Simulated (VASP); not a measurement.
# YCu (Pm-3m) in VASP: notebook

Runs on YCu. Level: PBEsol. Tasks: single point.

Program: VASP 6.6.1. These are calculated values, not measurements. Logs are shortened: lines on timing, memory, paths and dates and some standing lists are left out, and cuts for length are marked.

**1. The undisturbed crystal**

Symmetry: Pm-3m, No. 221, cubic system. Conventional cell: a = 3.424 Å, b = 3.424 Å, c = 3.424 Å, α = 90.00°, β = 90.00°, γ = 90.00°. Y (site symmetry m-3m) is surrounded by 8 Cu at 2.97 Å. Cu (site symmetry m-3m) is surrounded by 8 Y at 2.97 Å.

The cell comes from a database or a generator and needn't be the stable form of this composition.

**2. Single point, PBEsol (biaxial strain in the a-b plane, c and atoms relaxed: -4.0 %)**

INCAR

```
PREC     = Accurate       # precision mode
ENCUT    = 520            # plane-wave cutoff, eV
EDIFF    = 1E-7           # SCF threshold, eV
ISMEAR   = 0              # smearing method
SIGMA    = 0.1            # smearing width, eV
LREAL    = False          # projectors in reciprocal space
LASPH    = True           # aspherical terms in the spheres
NELM     = 60             # most SCF steps
ALGO     = Fast           # electronic algorithm
ISIF     = 2              # what is computed and relaxed
LWAVE    = False          # write WAVECAR
LCHARG   = False          # write CHGCAR
GGA      = PS             # functional
NBANDS   = 18             # bands
```

KPOINTS

```
regular mesh
0
Gamma
  12 12 12
```

POSCAR

```
YCu
1.0
    3.2874562157      0.0000000000      0.0000000000
    0.0000000000      3.2874562157      0.0000000000
    0.0000000000      0.0000000000      3.5602270627
Y Cu
1 1
Direct
    0.0000000000      0.0000000000      0.0000000000
    0.5000000000      0.5000000000      0.5000000000
```

Potentials or basis: VASP PAW PBE potentials, release 64 (Y_sv, Cu).

Started as:

```console
> cat potpaw_PBE.64/Y_sv/POTCAR potpaw_PBE.64/Cu/POTCAR > POTCAR
> mpirun -np 1 vasp_std > vasp.out
```

OUTCAR:

```text
PREC = Accurate
   ENCUT = 520
   EDIFF = 1E-7
   ISMEAR = 0
   LREAL = False
   LASPH = True
   NELM = 60
   ISIF = 2
   GGA = PS

 ion  position               nearest neighbor table
   1  0.000  0.000  0.000-   2 2.93   2 2.93   2 2.93   2 2.93   2 2.93   2 2.93   2 2.93   2 2.93

   2  0.500  0.500  0.500-   1 2.93   1 2.93   1 2.93   1 2.93   1 2.93   1 2.93   1 2.93   1 2.93

  LATTYP: Found a simple tetragonal cell.
 ALAT       =     3.2874562157
 C/A-ratio  =     1.0829732258

  Lattice vectors:

 A1 = (   3.2874562157,   0.0000000000,   0.0000000000)
 A2 = (   0.0000000000,   3.2874562157,   0.0000000000)
 A3 = (   0.0000000000,   0.0000000000,   3.5602270627)

Analysis of symmetry for initial positions (statically):
=====================================================================
 Subroutine PRICEL returns:
 Original cell was already a primitive cell.

 Routine SETGRP: Setting up the symmetry group for a
 simple tetragonal supercell.

 Subroutine GETGRP returns: Found 16 space group operations
 (whereof 16 operations were pure point group operations)
 out of a pool of 16 trial point group operations.

The static configuration has the point symmetry D_4h.

Analysis of symmetry for dynamics (positions and initial velocities):
=====================================================================
 Subroutine PRICEL returns:
 Original cell was already a primitive cell.

 Routine SETGRP: Setting up the symmetry group for a
 simple tetragonal supercell.

 Subroutine GETGRP returns: Found 16 space group operations
 (whereof 16 operations were pure point group operations)
 out of a pool of 16 trial point group operations.

The dynamic configuration has the point symmetry D_4h.

 Subroutine INISYM returns: Found 16 space group operations
 (whereof 16 operations are pure point group operations),
 and found     1 'primitive' translations

----------------------------------------------------------------------------------------

                                     Primitive cell

  volume of cell :      38.4767

  direct lattice vectors                    reciprocal lattice vectors
     3.287456216  0.000000000  0.000000000     0.304186561  0.000000000  0.000000000
     0.000000000  3.287456216  0.000000000     0.000000000  0.304186561  0.000000000
     0.000000000  0.000000000  3.560227063     0.000000000  0.000000000  0.280880961

  length of vectors
     3.287456216  3.287456216  3.560227063     0.304186561  0.304186561  0.280880961

  position of ions in fractional coordinates (direct lattice)
     0.000000000  0.000000000  0.000000000
     0.500000000  0.500000000  0.500000000

  ion indices of the primitive-cell ions
   primitive index   ion index
                 1           1
                 2           2

----------------------------------------------------------------------------------------

 KPOINTS: regular mesh

Automatic generation of k-mesh.
 Grid dimensions read from file:
 generate k-points for:   12   12   12

 Generating k-lattice:

  Cartesian coordinates                     Fractional coordinates (reciprocal lattice)
     0.025348880  0.000000000  0.000000000     0.083333333  0.000000000  0.000000000
     0.000000000  0.025348880  0.000000000     0.000000000  0.083333333  0.000000000
     0.000000000  0.000000000  0.023406747     0.000000000  0.000000000  0.083333333

  Length of vectors
     0.025348880  0.025348880  0.023406747

  Shift w.r.t. Gamma in fractional coordinates (k-lattice)
     0.000000000  0.000000000  0.000000000

 Subroutine IBZKPT returns following result:
 ===========================================

 Found    196 irreducible k-points:

 Following reciprocal coordinates:
            Coordinates               Weight
  0.000000  0.000000  0.000000      1.000000
  0.083333  0.000000  0.000000      4.000000
  0.166667  0.000000  0.000000      4.000000
  0.250000  0.000000  0.000000      4.000000
  0.333333  0.000000  0.000000      4.000000
  0.416667  0.000000  0.000000      4.000000
[... 16 lines left out ...]
  0.333333  0.333333  0.000000      4.000000
  0.416667  0.333333  0.000000      8.000000
 [... further k-points ...]
   k-points           NKPTS =    196   k-points in BZ     NKDIM =    196   number of bands    NBANDS=     18
   number of dos      NEDOS =    301   number of ions     NIONS =      2
   total plane-waves  NPLWV =  16128
   dimension x,y,z NGX =    24 NGY =   24 NGZ =   28
   dimension x,y,z NGXF=    48 NGYF=   48 NGZF=   56
   ions per type =               1   1
   NGX,Y,Z   is equivalent  to a cutoff of  12.14, 12.14, 13.07 a.u.
   NGXF,Y,Z  is equivalent  to a cutoff of  24.27, 24.27, 26.15 a.u.
 SYSTEM =  unknown system
   PREC   = accura    normal or accurate (medium, high low for compatibility)
   ISTART =      0    job   : 0-new  1-cont  2-samecut
   ICHARG =      2    charge: 1-file 2-atom 10-const
   ISPIN  =      1    spin polarized calculation?
   LNONCOLLINEAR =      F non collinear calculations
   LSORBIT =      F    spin-orbit coupling
   LASPH  =      T    aspherical Exc in radial PAW
   ENCUT  =  520.0 eV  38.22 Ry    6.18 a.u.   6.11  6.11  6.62*2*pi/ulx,y,z
   NELM   =     60;   NELMIN=  2; NELMDL= -5     # of ELM steps
   EDIFF  = 0.1E-06   stopping-criterion for ELM
   LREAL  =      F    real-space projection
   EDIFFG = 0.1E-05   stopping-criterion for IOM
   NSW    =      0    number of steps for IOM
   IBRION =     -1    ionic relax: 0-MD 1-quasi-New 2-CG
   NFREE  =      0    steps in history (QN), initial steepest desc. (CG)
   ISIF   =      2    stress and relaxation
   ISYM   =      2    0-nonsym 1-usesym 2-fastsym
   POTIM  = 0.5000    time-step for ionic-motion
   TEBEG  =    0.0;   TEEND  =   0.0 temperature during run
   PSTRESS=    0.0 pullay stress
   NELECT =      22.0000    total number of electrons
   NUPDOWN=      -1.0000    fix difference up-down
   EMIN   =  10.00;   EMAX   =-10.00  energy-range for DOS
   EFERMI =   0.00;   METHOD = LEGACY
   ISMEAR =     0;   SIGMA  =   0.10  broadening in eV -4-tet -1-fermi 0-gaus
   EFERMI_NEDOS =   21; number of points for ismear=-14 and -15
   IALGO  =     68    algorithm
   IMIX   =      4    mixing-type and parameters
     AMIX     =   0.40;   BMIX     =  1.00
     AMIX_MAG =   1.60;   BMIX_MAG =  1.00
  volume/ion in A,a.u.               =      19.24       129.83
  Fermi-wavevector in a.u.,A,eV,Ry     =   1.358782  2.567726 25.120287  1.846289
  Thomas-Fermi vector in A             =   2.485586
   LORBIT       =      0    0 simple, 1 ext, 2 COOP (PROOUT), +10 PAW based schemes
   GGA     = PS    functional components
   LHFCALC =     F    Hartree Fock is set to
   AEXX    =    0.0000 exact exchange contribution
   IVDW    =     0    specifies the selected vdW correction
   LEPSILON=     F    determine dielectric tensor
   LRPA    =     F    only Hartree local field effects (RPA)
 non-spin polarized calculation
 RMM-DIIS sequential band-by-band and
 Gauss-broadening in eV      SIGMA  =   0.10
  energy-cutoff  :      520.00
  volume of cell :       38.48
 maximum number of plane-waves:      1064
   NGX = 13   NGY = 13   NGZ = 13

 number of electron      21.9999978 magnetization

 Free energy of the ion-electron system (eV)
  ---------------------------------------------------
  ext. energy  EPLUGINS =         0.00000000
  ---------------------------------------------------
  free energy    TOTEN  =       -11.52746749 eV

  energy without entropy =      -11.52212041  energy(sigma->0) =      -11.52479395

 E-fermi :   5.1445     XC(G=0): -11.1915

 val. band max:        5.1420210455   @ k =   0.5000   0.1667   0.3333
 cond. band min:       5.1700435526   @ k =   0.4167   0.0000   0.5000
 fundamental gap:      0.0280225070
 Fermi energy:         5.1444637285

 k-point     1 :       0.0000    0.0000    0.0000
  band No.  band energies     occupation
      1     -37.2415      2.00000
      2     -17.1147      2.00000
      3     -16.9819      2.00000
      4     -16.9819      2.00000
      5      -1.6076      2.00000
      6       1.2322      2.00000
[... 10 lines left out ...]
     17      12.2040      0.00000
     18      12.2040      0.00000

 k-point     2 :       0.0833    0.0000    0.0000
  band No.  band energies     occupation
      1     -37.2371      2.00000
      2     -17.1100      2.00000
      3     -17.0337      2.00000
      4     -16.9777      2.00000
      5      -1.4749      2.00000
      6       1.2690      2.00000
[... 10 lines left out ...]
     17      11.7341      0.00000
     18      12.8116      0.00000

 k-point     3 :       0.1667    0.0000    0.0000
  band No.  band energies     occupation
      1     -37.2251      2.00000
      2     -17.1726      2.00000
      3     -17.0970      2.00000
      4     -16.9659      2.00000
      5      -1.0920      2.00000
      6       1.3630      2.00000
[... 10 lines left out ...]
     17      12.6386      0.00000
     18      13.8676      0.00000

 k-point     4 :       0.2500    0.0000    0.0000
  band No.  band energies     occupation
      1     -37.2086      2.00000
      2     -17.3565      2.00000
      3     -17.0792      2.00000
      4     -16.9499      2.00000
      5      -0.4985      2.00000
      6       1.4862      2.00000
[... 375 lines left out ...]
      4     -17.0055      2.00000
      5       1.1990      2.00000
      6       1.5170      2.00000
[... 10 lines left out ...]
     17      15.0504      0.00000
     18      15.5429      0.00000

 k-point    23 :       0.3333    0.3333    0.0000
  band No.  band energies     occupation
      1     -37.1444      2.00000
      2     -17.4649      2.00000
      3     -17.4405      2.00000
      4     -17.0054      2.00000
      5       0.9213      2.00000
      6       1.4946      2.00000
[... 10 lines left out ...]
     17      13.1975      0.00000
     18      15.4591      0.00000

 k-point    24 :       0.4167    0.3333    0.0000
  band No.  band energies     occupation
      1     -37.1327      2.00000
      2     -17.5726      2.00000
      3     -17.4322      2.00000
      4     -16.9916      2.00000
      5       0.9653      2.00000
      6       1.4267      2.00000
[... 10 lines left out ...]
     17      13.7937      0.00000
     18      14.9682      0.00000

 [... further k-points ...]
[... 5 lines left out ...]
  --------------------------------------------------------------------------------------
  -------------------------------------------------------------------------------------
  Total        1.3073501      1.3073501      0.0144357      0.0000000      0.0000000     -0.0000000
  in kB       54.4383371     54.4383371      0.6011055      0.0000000      0.0000000     -0.0000000
  external PRESSURE =      36.4925932 kB  Pullay stress =       0.0000000 kB

 VOLUME and BASIS-vectors are now :
 -----------------------------------------------------------------------------
  energy-cutoff  :      520.00
  volume of cell :       38.48
      direct lattice vectors                 reciprocal lattice vectors
     3.287456216  0.000000000  0.000000000     0.304186561  0.000000000  0.000000000
     0.000000000  3.287456216  0.000000000     0.000000000  0.304186561  0.000000000
     0.000000000  0.000000000  3.560227063     0.000000000  0.000000000  0.280880961

 POSITION                                       TOTAL-FORCE (eV/Angst)
 -----------------------------------------------------------------------------------
      0.00000      0.00000      0.00000         0.000000      0.000000      0.000000
      1.64373      1.64373      1.78011         0.000000      0.000000      0.000000
 -----------------------------------------------------------------------------------
    total drift:                                0.000000      0.000000     -0.000000

  FREE ENERGIE OF THE ION-ELECTRON SYSTEM (eV)
  ---------------------------------------------------
  free  energy   TOTEN  =       -11.5274674865 eV

  energy  without entropy=      -11.5221204129  energy(sigma->0) =      -11.52479395
```

Wall time 71 s (1 thread of Intel Xeon 6975P-C (Granite Rapids), shared host); peak memory 0.28 GiB.

Results:

| Property | Result |
| --- | --- |
| Free energy | -11.5275 eV |
| Pressure | 3.6 GPa |
| Band gap on the k mesh | none (metal or under the smearing width) |

Stress tensor (GPa, compression positive):
```
5.44 0.00 0.00
0.00 5.44 0.00
0.00 0.00 0.06
```

Caveat: the PAW data sets were made with another functional, which shifts forces and pressure a little.

(Part 1 of 3 ends here.)
